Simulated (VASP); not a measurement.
# GW on SnS2

How does the gap of SnS2 change from the starting functional to GW? The cell is of the CdI2 type, one of the forms listed for this formula. The start joins lattice constants measured in a paper with the fractional positions of a database entry.

Main program and level: VASP 6.6.1; PBE; plane waves and PAW (Sn_d_GW, S_GW), in the first sound run; inputs show where later runs differ.

This is a report of a sequence of runs, with most program output left out.

## (1) The starting structure

The structure is trigonal, space group P-3m1 (No. 164). Conventional cell: a = 3.646 Å, b = 3.646 Å, c = 5.893 Å, α = 90.00°, β = 90.00°, γ = 120.00°. Nearest to Sn lie 6 S at 2.58 Å. S has 3 Sn at 2.58 Å nearest. Farther neighbours and most contacts between anions are not listed.

As a file:

```
Sn S
1.0
     3.64560    0.00000    0.00000
    -1.82280    3.15718    0.00000
     0.00000    0.00000    5.89340
Sn S
1 2
Direct
  0.00000 0.00000 0.00000
  0.33333 0.66667 0.25218
  0.66667 0.33333 0.74782
```

## (2) Ground state

The orbitals come from a self-consistent PBE run with a tight EDIFF and a narrow smearing. KPOINTS_OPT adds the bands along a path, which shows whether the mesh holds the band edges.

INCAR

```
SYSTEM = SnS2
PREC = Accurate
ENCUT = 300
EDIFF = 1E-08
NELM = 100
ISMEAR = 0
SIGMA = 0.01
LREAL = .FALSE.
ALGO = Normal
GGA = PE
NBANDS = 19
LORBIT = 11
LWAVE = .TRUE.
LCHARG = .FALSE.
KPAR = 8
```

POSCAR

```
SnS2
1.0
    3.6456000000      0.0000000000      0.0000000000
   -1.8228000000      3.1571820000      0.0000000000
    0.0000000000      0.0000000000      5.8934000000
Sn S
1 2
Direct
    0.0000000000      0.0000000000      0.0000000000
    0.3333333300      0.6666666700      0.2521773073
    0.6666666700      0.3333333300      0.7478226927
```

KPOINTS

```
Automatic mesh
0
Gamma
6 6 4
0 0 0
```

KPOINTS_OPT

```
Line mode
12
Line-mode
Reciprocal
  0.00000000   0.00000000   0.00000000 GAMMA
  0.50000000   0.00000000   0.00000000 M

  0.50000000   0.00000000   0.00000000 M
  0.33333333   0.33333333   0.00000000 K

  0.33333333   0.33333333   0.00000000 K
  0.00000000   0.00000000   0.00000000 GAMMA

  0.00000000   0.00000000   0.00000000 GAMMA
  0.00000000   0.00000000   0.50000000 A

  0.00000000   0.00000000   0.50000000 A
  0.50000000   0.00000000   0.50000000 L

  0.50000000   0.00000000   0.50000000 L
  0.33333333   0.33333333   0.50000000 H

  0.33333333   0.33333333   0.50000000 H
  0.00000000   0.00000000   0.50000000 A

  0.50000000   0.00000000   0.50000000 L
  0.50000000   0.00000000   0.00000000 M

  0.33333333   0.33333333   0.00000000 K
  0.33333333   0.33333333   0.50000000 H
```

Potentials, in the order of the species: Sn_d_GW and S_GW (PBE family, release 64).

Command:

```
$ mpirun -np 8 vasp_std
```

Wall time 16 s (8 MPI ranks of Intel Xeon Platinum 8375C at 2.90GHz (Ice Lake), shared host); peak memory 1.4 GiB; 2 min of CPU time.

This step gave:

- free energy (TOTEN): -13.11 eV
- Fermi energy: 3.859 eV
- pressure: 2.402 GPa
- least gap on mesh and path: 1.378 eV
- least direct gap on mesh and path: 1.888 eV

The highest empty bands on the path are converged less tightly, to about 0.1 eV. The electronic bands at the labelled points (eV, zero at the valence-band top; v1 is the highest filled band, c1 the lowest empty one):

| point | v4 | v3 | v2 | v1 | c1 | c2 | c3 | c4 |
| --- | --- | --- | --- | --- | --- | --- | --- | --- |
| Γ | -0.61 | -0.34 | -0.34 | -0.03 | 1.90 | 3.68 | 5.44 | 5.44 |
| 0.45 of the way | -1.97 | -1.70 | -0.15 | -0.13 | 2.70 | 4.61 | 6.07 | 6.08 |
| M | -2.77 | -2.50 | -1.08 | -0.29 | 1.71 | 4.44 | 5.90 | 6.04 |
| 0.45 of the way | -3.06 | -2.71 | -1.11 | -1.08 | 2.03 | 5.57 | 5.99 | 6.63 |
| K | -3.53 | -3.20 | -1.45 | -1.45 | 1.94 | 6.84 | 6.84 | 7.69 |
| 0.55 of the way | -3.01 | -1.11 | -1.00 | -0.11 | 2.81 | 5.49 | 5.56 | 6.33 |
| Γ | -0.61 | -0.34 | -0.34 | -0.03 | 1.90 | 3.68 | 5.44 | 5.44 |
| 0.55 of the way | -0.67 | -0.67 | -0.25 | -0.25 | 2.69 | 3.73 | 5.29 | 5.29 |
| A | -0.70 | -0.70 | -0.20 | -0.20 | 3.09 | 3.75 | 5.18 | 5.18 |
| 0.45 of the way | -1.57 | -1.56 | -1.35 | -0.36 | 2.45 | 5.12 | 6.25 | 6.25 |
| L | -2.33 | -1.82 | -0.75 | -0.65 | 1.44 | 4.64 | 5.47 | 6.36 |
| 0.45 of the way | -3.28 | -2.47 | -0.59 | -0.43 | 2.19 | 5.06 | 5.93 | 6.12 |
| H | -4.06 | -3.58 | -0.36 | -0.36 | 2.97 | 5.26 | 5.26 | 7.00 |
| 0.45 of the way | -2.76 | -1.91 | -0.80 | -0.78 | 2.70 | 5.36 | 6.28 | 6.35 |
| A | -0.70 | -0.70 | -0.20 | -0.20 | 3.09 | 3.75 | 5.18 | 5.18 |
| jump to L | -2.33 | -1.82 | -0.75 | -0.65 | 1.44 | 4.64 | 5.47 | 6.36 |
| 0.45 of the way | -2.41 | -2.31 | -0.71 | -0.49 | 1.40 | 4.57 | 6.13 | 6.40 |
| M | -2.77 | -2.50 | -1.08 | -0.29 | 1.71 | 4.44 | 5.90 | 6.04 |
| jump to K | -3.53 | -3.20 | -1.45 | -1.45 | 1.94 | 6.84 | 6.84 | 7.69 |
| 0.45 of the way | -3.79 | -3.37 | -0.97 | -0.97 | 2.35 | 6.10 | 6.10 | 7.41 |
| H | -4.06 | -3.58 | -0.36 | -0.36 | 2.97 | 5.26 | 5.26 | 7.00 |

Of the projections kept (Sn, S), the largest for each band there; the rest of the weight can lie on other orbitals:

| point | v4 | v3 | v2 | v1 | c1 | c2 | c3 | c4 |
| --- | --- | --- | --- | --- | --- | --- | --- | --- |
| Γ | S 0.80 | S 0.89 | S 0.89 | S 0.90 | S 0.52 | Sn 0.60 | Sn 0.73 | Sn 0.73 |
| M | S 0.78 | S 0.69 | S 0.86 | S 0.90 | Sn 0.51 | Sn 0.56 | S 0.63 | Sn 0.60 |
| K | S 0.69 | S 0.64 | S 0.91 | S 0.91 | S 0.51 | S 0.61 | S 0.61 | Sn 0.51 |
| Γ | S 0.80 | S 0.89 | S 0.89 | S 0.90 | S 0.52 | Sn 0.60 | Sn 0.73 | Sn 0.73 |
| A | S 0.81 | S 0.81 | S 0.89 | S 0.89 | S 0.54 | Sn 0.62 | Sn 0.75 | Sn 0.75 |
| L | S 0.67 | S 0.76 | S 0.88 | S 0.91 | Sn 0.51 | S 0.63 | Sn 0.62 | S 0.51 |

The cell has a gap of 1.38 eV on mesh and path and a pressure of +2.4 GPa, which holds the misfit of the given cell and coordinates with this functional, and any error of cutoff, mesh and data sets. Spin-orbit coupling is left out, which can shift or reorder these edges.

## (3) Empty bands, functional PBE

The next step needs empty bands that the ground-state run didn't converge, so the Hamiltonian is diagonalised exactly for NBANDS bands, in a single step. LOPTICS writes the k-derivatives of the orbitals (WAVEDER), which give the long-wavelength limit of the screening.

INCAR

```
SYSTEM = SnS2
PREC = Accurate
ENCUT = 300
ISMEAR = 0
SIGMA = 0.01
LREAL = .FALSE.
GGA = PE
NBANDS = 440
ALGO = Exact
NELM = 1
LWAVE = .TRUE.
LCHARG = .FALSE.
LOPTICS = .TRUE.
NEDOS = 1000
CSHIFT = 0.1
```

POSCAR is that of step 2.

KPOINTS is that of step 2.

Command:

```
$ mpirun -np 8 vasp_std
```

Run time: 14 s. Hardware: 8 MPI ranks; peak memory 1.4 GiB.

The gap is read on the k-mesh alone, so it is an upper bound where the band edges lie off the mesh.

A gap read on the k-mesh alone can miss the band edges.

This step gave:

| Property | Result |
| --- | --- |
| gap on the k-mesh | 1.449 eV |
| least direct gap on the k-mesh | 1.888 eV |

WAVECAR now holds 440 bands for 26 electrons. Its independent-particle dielectric tensor has xx, yy, zz = 9.7, 9.7, 8.7 on this mesh, which isn't tested for convergence in mesh or bands and lacks local fields.

## (4) evGW0

This step: evGW0 on PBE; plane waves and PAW (Sn_d_GW, S_GW) (VASP 6.6.1).

The lowest NBANDSGW levels in G are updated for four passes while W stays fixed, so the result depends less on the starting levels.

INCAR

```
SYSTEM = SnS2
PREC = Accurate
ENCUT = 300
ISMEAR = 0
SIGMA = 0.01
LREAL = .FALSE.
GGA = PE
NBANDS = 440
ALGO = EVGW0
NELMGW = 4
ENCUTGW = 200
NOMEGA = 48
PRECFOCK = Fast
NBANDSGW = 24
LWAVE = .FALSE.
LCHARG = .FALSE.
```

POSCAR is that of step 3.

KPOINTS is that of step 3.

Command:

```
$ mpirun -np 8 vasp_std
```

Wall time 1.5 h (8 MPI ranks).

The run was cut off at its time limit.

More ranks or a longer limit would be the way on.

## (5) Orbitals for another starting point

This step: PBE; plane waves and PAW (Sn_d_GW, S_GW) (VASP 6.6.1).

A hybrid converges faster from good orbitals, so a cheap PBE run writes WAVECAR first.

INCAR

```
SYSTEM = SnS2
PREC = Accurate
ENCUT = 300
EDIFF = 1E-05
NELM = 100
ISMEAR = 0
SIGMA = 0.01
LREAL = .FALSE.
ALGO = Normal
GGA = PE
NBANDS = 19
LORBIT = 11
LWAVE = .TRUE.
LCHARG = .FALSE.
KPAR = 8
```

POSCAR is that of step 4.

KPOINTS is that of step 4.

Command:

```
$ mpirun -np 8 vasp_std
```

Elapsed: 3.6 s, on 8 MPI ranks; peak memory 1.3 GiB.

Numbers from this step:

| Quantity | Value |
| --- | --- |
| Fermi energy | 3.838 eV |
| pressure | 2.370 GPa |
| gap on the k-mesh | 1.448 eV |

The run ends at a pressure of 2.37 GPa, with forces up to 0.0091 eV/Å.

## (6) Another starting point

This step: HSE06; plane waves and PAW (Sn_d_GW, S_GW) (VASP 6.6.1).

To see how much the result owes to its start, the ground state is made again with HSE06. EDIFF is tight for accurate orbitals, and a narrow smearing avoids fractional occupations.

INCAR

```
SYSTEM = SnS2
PREC = Accurate
ENCUT = 300
EDIFF = 1E-08
NELM = 100
ISMEAR = 0
SIGMA = 0.01
LREAL = .FALSE.
ALGO = Normal
LHFCALC = .TRUE.
AEXX = 0.25
GGA = PE
HFSCREEN = 0.2
LASPH = .TRUE.
NBANDS = 19
PRECFOCK = Fast
LORBIT = 11
LWAVE = .TRUE.
LCHARG = .FALSE.
KPAR = 8
```

POSCAR is that of step 5.

KPOINTS is that of step 5.

The run starts from files that an earlier step left in the folder.

Command:

```
$ mpirun -np 8 vasp_std
```

Run time: 5.2 min. Hardware: 8 MPI ranks; peak memory 2 GiB.

The PAW data sets were made with PBE, which is usual practice but a small mismatch for other functionals.

Numbers from this step:

* free energy (TOTEN): -16.16 eV
* Fermi energy: 3.167 eV
* gap on the k-mesh: 2.339 eV
* least direct gap on the k-mesh: 2.749 eV

## (7) Empty bands, functional HSE06

INCAR

```
SYSTEM = SnS2
PREC = Accurate
ENCUT = 300
ISMEAR = 0
SIGMA = 0.01
LREAL = .FALSE.
LHFCALC = .TRUE.
AEXX = 0.25
GGA = PE
HFSCREEN = 0.2
LASPH = .TRUE.
NBANDS = 440
PRECFOCK = Fast
ALGO = Exact
NELM = 1
LWAVE = .TRUE.
LCHARG = .FALSE.
LOPTICS = .TRUE.
NEDOS = 1000
CSHIFT = 0.1
```

POSCAR is that of step 6.

KPOINTS is that of step 6.

The run starts from files that an earlier step left in the folder.

Command:

```
$ mpirun -np 8 vasp_std
```

Wall time 25 min (8 MPI ranks); peak memory 2.6 GiB.

## (8) G0W0

This step: G0W0 on HSE06; plane waves and PAW (Sn_d_GW, S_GW) (VASP 6.6.1).

One pass of GW corrects the levels to first order, with G and W from the starting orbitals.

INCAR

```
SYSTEM = SnS2
PREC = Accurate
ENCUT = 300
ISMEAR = 0
SIGMA = 0.01
LREAL = .FALSE.
LHFCALC = .TRUE.
AEXX = 0.25
GGA = PE
HFSCREEN = 0.2
LASPH = .TRUE.
NBANDS = 440
PRECFOCK = Fast
ALGO = EVGW0
NELMGW = 1
ENCUTGW = 200
NOMEGA = 48
NBANDSGW = 24
LWAVE = .FALSE.
LCHARG = .FALSE.
```

POSCAR is that of step 7.

KPOINTS is that of step 7.

The WAVECAR or CHGCAR of an earlier step is read.

Command:

```
$ mpirun -np 8 vasp_std
```

The job ended after 36 min (8 MPI ranks; peak memory 5.3 GiB; 4.8 h of CPU time).

This step gave:

| Item | Value |
| --- | --- |
| quasiparticle gap on the mesh | 2.740 eV |
| smallest direct quasiparticle gap on the mesh | 3.135 eV |
| gap of the starting orbitals on the mesh | 2.339 eV |

GW takes the gap from 2.339 to 2.740 eV. Spin-orbit coupling is left out. The value holds for 440 bands, ENCUTGW = 200 eV and this mesh, and isn't shown to be converged in them.

## (9) Outcome

```
G0W0 on HSE06, 440 bands, ENCUTGW 200 eV, NOMEGA 48, mesh 6×6×4 : 2.339 → 2.740 eV
```

G0W0 gives a quasiparticle gap of 2.740 eV on the mesh, 0.40 eV over the HSE06 gap on the same mesh. On this mesh the starting valence top lies at Γ and the conduction bottom at (0.5, 0, 0.25), so the starting gap is indirect. Bands, response cutoff and mesh weren't tested for convergence, and band edges off the mesh aren't seen. The evGW0 run ended without a result (timeout). In Sn_d_GW the d shell is in the valence without all the semicore s and p states of the same shell; those stay frozen in the core, and how far that moves the GW gap wasn't tested here. Spin-orbit coupling is left out; with Sn in the cell it can split or shift band edges, by an amount that depends on which atoms form them and isn't tested here. At HSE06 the same positions carry forces of up to 0.50 eV/Å. Not tabulated here, as repeats of values shown or as unfit to read for their mesh, reference level or band range: eps2 curves (empty bands); eps1 curves and static values (empty bands); gaps (empty bands).

[Lines on the potential files, build, host, timing and source positions are cut from VASP's logs without a mark.]

[Logs are printed without paths, hosts, clocks, repeated set-up lines and the standing remarks that a program may print on its own settings, such as how far it seeks lower states.]

[Hosts, paths, dates, database ids (printed as entryN), source tags and the programs' standing remarks are cut or masked in the printed files.]

[Pressures printed for these runs are not shown converged in the cutoff: they can be off by several GPa and have the wrong sign.]

[In band tables of VASP the shares of atoms and orbitals are scaled to a sum of 1 inside the atoms' spheres.]
